# Cell and stiffness of α-zirconium

α-Zirconium is a stack of close-packed layers with two atoms in its hexagonal cell (P6₃/mmc), bound by partly filled 4d bands mixed with s states. Each atom has six neighbours in its own layer and six slightly nearer ones in the layers above and below. The ratio c/a is therefore 1.592, below the √(8/3), about 1.63, of stacked spheres. Symmetry fixes the atomic positions, so a calculation has only a and c to find.

## What was measured

"Thermal equations of state of the α, β, and ω phases of zirconium" (2005, doi:10.1103/PhysRevB.71.184119) reports diffraction on very pure metal in multianvil presses.

| quantity, as the paper describes it | measured | unit | conditions | method | source |
| --- | --- | --- | --- | --- | --- |
| a of hcp cell | 3.233 ± 0.001 | Å | 298 K | synchrotron energy-dispersive XRD | this paper |
| c of hcp cell | 5.146 ± 0.001 | Å | 298 K | synchrotron energy-dispersive XRD | this paper |
| cell volume: hcp unit cell, 2 atoms | 46.57 ± 0.02 | Å³ | 298 K | synchrotron energy-dispersive XRD | this paper |
| bulk modulus: isothermal K0, K' fixed at 4 | 92 ± 3 | GPa | room temperature | XRD P-V-T data, Birch-Murnaghan fit | this paper |

The errors on the cell are standard deviations of the refinement. The bulk modulus comes from a joint fit to pressure, volume and temperature data up to 918 K. Its pressure derivative K′ was assumed to be 4, and the ±3 GPa is the error of the fit alone.

## Plan and runs

Density functional theory at the semilocal level suits the cell of a simple metal. LDA is expected to bind too tightly, PBE to come close and PBEsol to fall between them. D3(BJ) adds pairwise dispersion to PBE at almost no cost.

All runs used VASP 6.6.1. The PBE rows come from a coarse setup (300 eV, 8×8×4 k points), the others from 600 eV and 15×15×7. No plain PBE run at the finer settings is available.

In the PBEsol relaxation, `ISIF = 3` frees the shape and volume of the cell, and `ISMEAR = 1` with `SIGMA = 0.1` smooths the Fermi edge.

Input:

```
=== INCAR ===
ALGO     = Normal         # electronic algorithm
EDIFF    = 1E-6           # SCF threshold, eV
EDIFFG   = -0.01          # ionic threshold
ENCUT    = 600            # plane-wave cutoff, eV
GGA      = PS             # functional
IBRION   = 2              # ionic algorithm
ISIF     = 3              # what is computed and relaxed
ISMEAR   = 1              # smearing method
LASPH    = True           # aspherical terms in the spheres
LCHARG   = False          # write CHGCAR
LREAL    = False          # projectors in reciprocal space
LWAVE    = False          # write WAVECAR
NELM     = 80             # most SCF steps
NSW      = 90             # ionic steps
PREC     = Accurate       # precision mode
SIGMA    = 0.1            # smearing width, eV
=== KPOINTS ===
k-points
0
Gamma
  15 15 7
=== POSCAR ===
Zr
1.0
    3.2320000000      0.0000000000      0.0000000000
   -1.6160000000      2.7989941050      0.0000000000
    0.0000000000      0.0000000000      5.1470000000
Zr
2
Direct
    0.3333333333      0.6666666667      0.2500000000
    0.6666666667      0.3333333333      0.7500000000
=== PAW datasets ===
Zr_sv (PBE set)
```

Launched with:

```
mpirun -np 1 vasp_std > vasp.out
```

Output ([...] marks what is left out):

```
--- OSZICAR ---
   1 F= -.18148062E+02 E0= -.18148317E+02  d E =-.181481E+02
   2 F= -.18147546E+02 E0= -.18147987E+02  d E =0.516258E-03
   3 F= -.18164775E+02 E0= -.18165127E+02  d E =-.167125E-01
[...]
   5 F= -.18165080E+02 E0= -.18165428E+02  d E =-.307757E-03
   6 F= -.18165124E+02 E0= -.18165464E+02  d E =-.352046E-03
   7 F= -.18165123E+02 E0= -.18165462E+02  d E =-.351346E-03
--- OUTCAR ---
 The point group associated with its full space group is D_6h.
 Subroutine INISYM returns: Found 24 space group operations
 Found    108 irreducible k-points:
   k-points           NKPTS =    108   k-points in BZ     NKDIM =    108   number of bands    NBANDS=     16
[...]
  in kB        0.5995923      0.5995923      0.3498019     -0.0000000     -0.0000000      0.0000000
  external PRESSURE =       0.5163288 kB  Pullay stress =       0.0000000 kB
[...]
 VOLUME and BASIS-vectors are now :
  energy-cutoff  :      600.00
  volume of cell :       44.94
      direct lattice vectors                 reciprocal lattice vectors
     3.185544911  0.000000000  0.000000000     0.313918035  0.181240662  0.000000000
    -1.592772455  2.758762818  0.000000000    -0.000000000  0.362481324  0.000000000
     0.000000000 -0.000000000  5.113534596     0.000000000 -0.000000000  0.195559447
[...]
 POSITION                                       TOTAL-FORCE (eV/Angst)
     -0.00000      1.83918      1.27838        -0.000000     -0.000000      0.000000
      1.59277      0.91959      3.83515         0.000000      0.000000     -0.000000
[...]
  FREE ENERGIE OF THE ION-ELECTRON SYSTEM (eV)
  free  energy   TOTEN  =       -18.1651233088 eV
  energy  without entropy=      -18.1661389830  energy(sigma->0) =      -18.16546187
[...]
 reached required accuracy - stopping structural energy minimisation
[...]
```

The run used 4.4 min of wall time (4.3 min of CPU time) on 1 MPI rank of Intel Xeon Platinum 8488C (Sapphire Rapids), shared host; peak memory 0.23 GiB.

The cell is read under "VOLUME and BASIS-vectors". A pressure of about 0.5 kB remains; a second relaxation removes it and moves the volume from 44.94 to the tabled 44.96 Å³. The dispersion run changes the functional and adds `IVDW = 12`.

The input, as changes against the previous one (- removed, + added):

```diff
-INCAR: GGA = PS
+INCAR: GGA = PE
+INCAR: IVDW = 12
```

Run as:

```
mpirun -np 1 vasp_std > vasp.out
```

What it prints ([...] marks what is left out):

```
--- OSZICAR ---
   1 F= -.18098774E+02 E0= -.18098953E+02  d E =-.180988E+02
   2 F= -.18098929E+02 E0= -.18099326E+02  d E =-.154787E-03
   3 F= -.18116431E+02 E0= -.18116707E+02  d E =-.176567E-01
   4 F= -.18116429E+02 E0= -.18116708E+02  d E =-.176549E-01
   5 F= -.18116731E+02 E0= -.18117002E+02  d E =-.301669E-03
   6 F= -.18116766E+02 E0= -.18117030E+02  d E =-.336909E-03
--- OUTCAR ---
 The point group associated with its full space group is D_6h.
 Subroutine INISYM returns: Found 24 space group operations
 Found    108 irreducible k-points:
[...]
  in kB       0.41451     0.41451     0.68632    -0.00000    -0.00000     0.00000
  external pressure =        0.51 kB  Pullay stress =        0.00 kB
[...]
 VOLUME and BASIS-vectors are now :
  energy-cutoff  :      600.00
  volume of cell :       44.89
      direct lattice vectors                 reciprocal lattice vectors
     3.185035969  0.000000000  0.000000000     0.313968197  0.181269623  0.000000000
    -1.592517984  2.758322061  0.000000000    -0.000000000  0.362539246  0.000000000
     0.000000000 -0.000000000  5.109754190     0.000000000 -0.000000000  0.195704130
[...]
 POSITION                                       TOTAL-FORCE (eV/Angst)
     -0.00000      1.83888      1.27744        -0.000000      0.000000      0.000000
      1.59252      0.91944      3.83232         0.000000     -0.000000      0.000000
[...]
  FREE ENERGIE OF THE ION-ELECTRON SYSTEM (eV)
  free  energy   TOTEN  =       -18.1167661536 eV
  energy  without entropy=      -18.1175579589  energy(sigma->0) =      -18.11703009
[...]
 reached required accuracy - stopping structural energy minimisation
[...]
```

Time: 2.3 min of wall time (2.3 min of CPU time) on 1 MPI rank of Intel Xeon 6975P-C (Granite Rapids), shared host; peak memory 0.25 GiB.

The bulk moduli come from separate runs at seven volumes, with the shape relaxed at each. A whole equation of state took between 1.3 and 28 CPU minutes, on differing processors.

## Comparison

| quantity | level | computed | measured | computed − measured | CPU time in min (processor) |
| --- | --- | --- | --- | --- | --- |
| lattice constant a (Å) | PBE, coarse k mesh, 300 eV | 3.234 | 3.233 ± 0.001 | +0.001 (0.0 %) | – |
|  | LDA | 3.149 |  | −0.084 (−2.6 %) | – |
|  | PBE+D3(BJ) | 3.185 |  | −0.048 (−1.5 %) | – |
|  | PBEsol | 3.186 |  | −0.047 (−1.5 %) | – |
| lattice constant c (Å) | PBE, coarse k mesh, 300 eV | 5.151 | 5.146 ± 0.001 | +0.005 (+0.1 %) | – |
|  | LDA | 5.082 |  | −0.064 (−1.2 %) | – |
|  | PBE+D3(BJ) | 5.110 |  | −0.036 (−0.7 %) | – |
|  | PBEsol | 5.114 |  | −0.032 (−0.6 %) | – |
| unit cell volume (Å³) | PBE, coarse k mesh, 300 eV | 46.65 | 46.57 ± 0.02 | +0.08 (+0.2 %) | – |
|  | LDA | 43.65 |  | −2.92 (−6.3 %) | – |
|  | PBE+D3(BJ) | 44.91 |  | −1.66 (−3.6 %) | – |
|  | PBEsol | 44.96 |  | −1.61 (−3.5 %) | – |
| bulk modulus (GPa) | PBE, coarse k mesh, 300 eV (equation of state) | 97.5 | 92 ± 3 | +5.5 (+6.0 %) | 1.3 (Xeon 8559C) |
|  | LDA (equation of state) | 103.0 |  | +11.0 (+11.9 %) | 28 (Xeon 8488C) |
|  | PBE+D3(BJ) (equation of state) | 98.7 |  | +6.7 (+7.3 %) | 6.9 (Xeon 6975P) |
|  | PBEsol (equation of state) | 99.4 |  | +7.4 (+8.0 %) | 13 (Xeon 8488C) |

**The cell.** The coarse PBE relaxation meets both axes within 0.1 %, a hit that owes something to its settings, as shown below; the other three levels give cells that are clearly too small. The runs hold the nuclei still and omit spin–orbit coupling, which should matter little for the cell of a 4d metal.

Temperature matters more. The paper's fitted volume expansion is about 2 × 10⁻⁵ K⁻¹ at room temperature and averages 2.5(4) × 10⁻⁵ over 300–875 K (2.4(4) with K′ = 3.10); an earlier value that it cites is 1.9 × 10⁻⁵. A static cell should thus be smaller than the measured one by roughly half a per cent in volume. That alone turns the PBE hit into an overestimate, and it leaves PBEsol and PBE+D3(BJ) about 3 % too small, LDA nearly 6 %.

No convergence test of mesh or smearing backs these cells, and some tenths of a per cent may come from there. The coarse PBE setup is less secure than that. Its relaxation stops where the stress vanishes, but in its equation of state the energies at 46.65 and 47.58 Å³ differ by only 0.0004 eV, while that at 45.71 Å³ lies 0.012 eV higher. The energy minimum, to which the tabled 97.5 GPa belongs, thus falls about midway between the first two volumes, roughly 1 % above the measured one. Such a split between stress and energy is the usual mark of too low a cutoff, and the fine-mesh levels show hardly any. The PBE+D3(BJ) runs give an estimate for PBE at the finer settings, though in cell shapes relaxed with dispersion. With the dispersion energy taken off, the point at 46.70 Å³ lies lowest, about 0.004 eV below that at 47.60 Å³ and 0.006 eV below that at 45.80 Å³. The minimum then falls only slightly above 46.70 Å³, about half a per cent above the measured volume, and the curvature suggests a modulus a few GPa below the tabled 97.5. The relaxed coarse cell is thus nearer the mark than the coarse fit, and PBE stays the closest of the four. The larger misses lie well beyond such effects, and the sample's purity rules out impurities as their cause. They belong mainly to the functionals. For D3(BJ), theory suggests a reason: its atomic pair terms ignore screening by the conduction electrons.

**The bulk modulus.** The three fine-mesh fits give K′ between 3.057 and 3.205, so the fairer measured value is the paper's refit with K′ = 3.10, which is 94(3) GPa. Its temperature slope, −0.023(8) GPa/K in the table and −0.024(8) in the text, would add about 7 GPa for a static lattice, itself uncertain by 2 to 3 GPa. That slope was fitted at and above room temperature, and ultrasonic moduli, as recalled, stiffen much less on cooling, so the raised value is probably an upper estimate. PBE, PBE+D3(BJ) and PBEsol lie between the refit value and this raised one; LDA lies about 2 GPa above the raised one, which is within the errors, though a smaller correction would leave it further out.

The paper finds its modulus in agreement with earlier experiment within error. Yet the earlier compression value that it cites, also with K′ = 3.10, is 102 GPa, 8 GPa higher, and LDA comes nearest to that. The usual ultrasonic value, recalled as about 95 GPa, favours the lower figure. Within these errors the modulus does not separate the four levels.

## What the misses mean physically

A functional that binds too tightly might seem to act like applied pressure, but the numbers do not bear this out. Compressing the PBEsol metal to LDA's volume should stiffen it by 9 to 10 %, judging by its own K′; LDA is only 3.6 % stiffer.

The shape is less telling. In the nine measured cells at 298 K, up to 5.34 GPa, c/a scatters between its ambient value, 1.592, and about 1.6. PBEsol gives 1.605 and LDA 1.614, at volumes within or just beyond that range. PBEsol's excess is only some tenths of a per cent, which the untested mesh could cause. LDA's is larger, but about half of its lead over PBEsol comes with the smaller volume: in the runs for its equation of state, PBEsol squeezed to LDA's volume reaches about 1.609 itself. The remaining 0.3 % is again no more than the mesh could cause, so the case against simple pressure rests on the stiffness alone.

Results with r2SCAN are not shown here.
